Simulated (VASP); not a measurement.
# NaB (Fm-3m) in VASP: single point with PBE

Aim: the single point of NaB with PBE.

Everything below comes from runs of VASP 6.6.1. Logs are shortened: lines on timing, memory, paths and dates and some standing lists are left out, and cuts for length are marked.

### 1 The structure

Symmetry: Fm-3m, No. 225, cubic system. The conventional cell has a = 5.368 Å, b = 5.368 Å, c = 5.368 Å, α = 90.00°, β = 90.00°, γ = 90.00°. Around Na (site symmetry m-3m) lie 6 B at 2.68 Å. B (site symmetry m-3m) is surrounded by 6 Na at 2.68 Å.

The cell comes from a database or a generator and needn't be the stable form of this composition.

### 2 Single point, PBE

The input, INCAR:

```
SYSTEM = NaB
  ALGO = Normal
  EDIFF = 1E-7
  ENCUT = 520
  GGA = PE
  ISIF = 2
  ISMEAR = 0
  LASPH = .TRUE.
  LCHARG = .FALSE.
  LREAL = .FALSE.
  LWAVE = .FALSE.
  NBANDS = 12
  NELM = 80
  PREC = Accurate
  SIGMA = 0.1
```

The input, KPOINTS:

```
k-points
0
G
  6 6 6
  0 0 0
```

The input, POSCAR:

```
NaB
1.0
    0.0000000000      2.6838690000      2.6838690000
    2.6838690000      0.0000000000      2.6838690000
    2.6838690000      2.6838690000      0.0000000000
Na B
1 1
Direct
    0.0000000000      0.0000000000      0.0000000000
    0.5000000000      0.5000000000      0.5000000000
```

Potentials or basis: VASP PAW PBE potentials, release 64 (Na_pv, B).

Started as:

```console
cat potpaw_PBE.64/Na_pv/POTCAR potpaw_PBE.64/B/POTCAR > POTCAR
mpirun -np 1 vasp_std > vasp.out
```

OUTCAR:

```text
SYSTEM = NaB
   EDIFF = 1E-7
   ENCUT = 520
   GGA = PE
   ISIF = 2
   ISMEAR = 0
   LASPH = .TRUE.
   LREAL = .FALSE.
   NELM = 80
   PREC = Accurate

 ion  position               nearest neighbor table
   1  0.000  0.000  0.000-
   2  0.500  0.500  0.500-

  LATTYP: Found a face centered cubic cell.
 ALAT       =     5.3677380000

  Lattice vectors:

 A1 = (   0.0000000000,   2.6838690000,   2.6838690000)
 A2 = (   2.6838690000,   0.0000000000,   2.6838690000)
 A3 = (   2.6838690000,   2.6838690000,   0.0000000000)

Analysis of symmetry for initial positions (statically):
=====================================================================
 Subroutine PRICEL returns:
 Original cell was already a primitive cell.

 Routine SETGRP: Setting up the symmetry group for a
 face centered cubic supercell.

 Subroutine GETGRP returns: Found 48 space group operations
 (whereof 48 operations were pure point group operations)
 out of a pool of 48 trial point group operations.

The static configuration has the point symmetry O_h .

Analysis of symmetry for dynamics (positions and initial velocities):
=====================================================================
 Subroutine PRICEL returns:
 Original cell was already a primitive cell.

 Routine SETGRP: Setting up the symmetry group for a
 face centered cubic supercell.

 Subroutine GETGRP returns: Found 48 space group operations
 (whereof 48 operations were pure point group operations)
 out of a pool of 48 trial point group operations.

The dynamic configuration has the point symmetry O_h .

 Subroutine INISYM returns: Found 48 space group operations
 (whereof 48 operations are pure point group operations),
 and found     1 'primitive' translations

----------------------------------------------------------------------------------------

                                     Primitive cell

  volume of cell :      38.6646

  direct lattice vectors                    reciprocal lattice vectors
     0.000000000  2.683869000  2.683869000    -0.186298214  0.186298214  0.186298214
     2.683869000  0.000000000  2.683869000     0.186298214 -0.186298214  0.186298214
     2.683869000  2.683869000  0.000000000     0.186298214  0.186298214 -0.186298214

  length of vectors
     3.795563939  3.795563939  3.795563939     0.322677971  0.322677971  0.322677971

  position of ions in fractional coordinates (direct lattice)
     0.000000000  0.000000000  0.000000000
     0.500000000  0.500000000  0.500000000

  ion indices of the primitive-cell ions
[... 77 lines left out ...]
   NELECT =      10.0000    total number of electrons
   NUPDOWN=      -1.0000    fix difference up-down
   EMIN   =  10.00;   EMAX   =-10.00  energy-range for DOS
   EFERMI =   0.00;   METHOD = LEGACY
   ISMEAR =     0;   SIGMA  =   0.10  broadening in eV -4-tet -1-fermi 0-gaus
   EFERMI_NEDOS =   21; number of points for ismear=-14 and -15
   IALGO  =     38    algorithm
   IMIX   =      4    mixing-type and parameters
     AMIX     =   0.40;   BMIX     =  1.00
     AMIX_MAG =   1.60;   BMIX_MAG =  1.00
  volume/ion in A,a.u.               =      19.33       130.46
  Fermi-wavevector in a.u.,A,eV,Ry     =   1.043046  1.971071 14.802394  1.087945
  Thomas-Fermi vector in A             =   2.177738
   LORBIT       =      0    0 simple, 1 ext, 2 COOP (PROOUT), +10 PAW based schemes
   GGA     = PE    functional components
   LHFCALC =     F    Hartree Fock is set to
   AEXX    =    0.0000 exact exchange contribution
   IVDW    =     0    specifies the selected vdW correction
   LEPSILON=     F    determine dielectric tensor
   LRPA    =     F    only Hartree local field effects (RPA)
 non-spin polarized calculation
 Gauss-broadening in eV      SIGMA  =   0.10
  energy-cutoff  :      520.00
  volume of cell :       38.66
 maximum number of plane-waves:      1056
   NGX = 15   NGY = 15   NGZ = 15

 number of electron      10.0000000 magnetization

 number of electron       9.9999996 magnetization

 Free energy of the ion-electron system (eV)
  ---------------------------------------------------
  ext. energy  EPLUGINS =         0.00000000
  ---------------------------------------------------
  free energy    TOTEN  =        -4.30100345 eV

  energy without entropy =       -4.29158160  energy(sigma->0) =       -4.29629252

 E-fermi :   0.7719     XC(G=0):  -8.3174

 val. band max:        0.7451550740   @ k =  -0.3333   0.3333   0.1667
 cond. band min:       0.8616444922   @ k =  -0.3333   0.5000   0.1667
 fundamental gap:      0.1164894182
 Fermi energy:         0.7718688432

 k-point     1 :       0.0000    0.0000    0.0000
  band No.  band energies     occupation
      1     -22.2903      2.00000
      2     -22.2903      2.00000
      3     -22.2903      2.00000
      4      -6.3980      2.00000
      5       3.1431      0.00000
      6       3.1431      0.00000
      7       3.1431      0.00000
      8       8.1857      0.00000
      9      10.9975      0.00000
     10      10.9975      0.00000
     11      10.9975      0.00000
     12      13.2368      0.00000
[... 211 lines left out ...]
 k-point    16 :      -0.3333    0.5000    0.1667
  band No.  band energies     occupation
      1     -22.3210      2.00000
      2     -22.3100      2.00000
      3     -22.3048      2.00000
      4      -3.9289      2.00000
      5      -0.2532      2.00000
      6       0.8616      0.20422
      7       1.3687      0.00000
      8       8.4757      0.00000
      9       8.7830      0.00000
     10      11.1876      0.00000
     11      13.0258      0.00000
     12      15.4735      0.00000

------------------------ aborting loop because EDIFF is reached ----------------------------------------

  FORCE on cell =-STRESS in cart. coord.  units (eV):
  Direction    XX          YY          ZZ          XY          YZ          ZX
  --------------------------------------------------------------------------------------
  -------------------------------------------------------------------------------------
  Total        0.0978855      0.0978855      0.0978855      0.0000000      0.0000000      0.0000000
  in kB        4.0561582      4.0561582      4.0561582      0.0000000      0.0000000      0.0000000
  external PRESSURE =       4.0561582 kB  Pullay stress =       0.0000000 kB

 VOLUME and BASIS-vectors are now :
 -----------------------------------------------------------------------------
  energy-cutoff  :      520.00
  volume of cell :       38.66
      direct lattice vectors                 reciprocal lattice vectors
     0.000000000  2.683869000  2.683869000    -0.186298214  0.186298214  0.186298214
     2.683869000  0.000000000  2.683869000     0.186298214 -0.186298214  0.186298214
     2.683869000  2.683869000  0.000000000     0.186298214  0.186298214 -0.186298214

 POSITION                                       TOTAL-FORCE (eV/Angst)
 -----------------------------------------------------------------------------------
      0.00000      0.00000      0.00000         0.000000     -0.000000      0.000000
      2.68387      2.68387      2.68387         0.000000      0.000000     -0.000000
 -----------------------------------------------------------------------------------
    total drift:                               -0.000000      0.000000      0.000000

  FREE ENERGIE OF THE ION-ELECTRON SYSTEM (eV)
  ---------------------------------------------------
  free  energy   TOTEN  =        -4.3010034460 eV

  energy  without entropy=       -4.2915815988  energy(sigma->0) =       -4.29629252
```

OSZICAR:

```text
N       E                     dE             d eps       ncg     rms          rms(c)
DAV:   1     0.526606410113E+02    0.52661E+02   -0.53024E+03   388   0.835E+02
DAV:   2    -0.193946811110E+01   -0.54600E+02   -0.53330E+02   392   0.230E+02
DAV:   3    -0.429360034539E+01   -0.23541E+01   -0.23194E+01   476   0.420E+01
DAV:   4    -0.432279004508E+01   -0.29190E-01   -0.29173E-01   408   0.474E+00
DAV:   5    -0.432308438153E+01   -0.29434E-03   -0.29433E-03   480   0.497E-01    0.576E-01
DAV:   6    -0.430614711004E+01    0.16937E-01   -0.10088E-02   464   0.769E-01    0.329E-01
DAV:   7    -0.430107062824E+01    0.50765E-02   -0.10667E-02   496   0.721E-01    0.117E-01
DAV:   8    -0.430100729364E+01    0.63335E-04   -0.55031E-04   396   0.268E-01    0.145E-02
DAV:   9    -0.430100297211E+01    0.43215E-05   -0.17457E-05   488   0.618E-02    0.548E-03
DAV:  10    -0.430100322429E+01   -0.25218E-06   -0.96098E-07   436   0.129E-02    0.222E-03
DAV:  11    -0.430100342733E+01   -0.20305E-06   -0.43686E-08   280   0.286E-03    0.328E-04
DAV:  12    -0.430100344596E+01   -0.18625E-07   -0.78403E-09   200   0.101E-03
   1 F= -.43010034E+01 E0= -.42962925E+01  d E =-.942185E-02
```

It took 4.9 s on 1 thread of AMD EPYC 9R45 (Zen 5), shared host; peak memory 0.11 GiB.

What came out:

```
Free energy            : -4.3010 eV
Pressure               : 0.4 GPa
Band gap on the k mesh : none (metal or under the smearing width)
```

Levels at points of the mesh, in eV from the Fermi level:
```csv
k point,band 3,band 4,band 5,band 6,band 7,band 8
"(0.00, 0.00, 0.00)",-23.06,-7.17,2.37,2.37,2.37,7.41
"(0.50, 0.00, 0.00)",-23.07,-5.27,-1.94,1.76,1.76,7.02
"(0.50, 0.50, 0.00)",-23.08,-4.78,-1.44,0.98,0.98,6.04
```
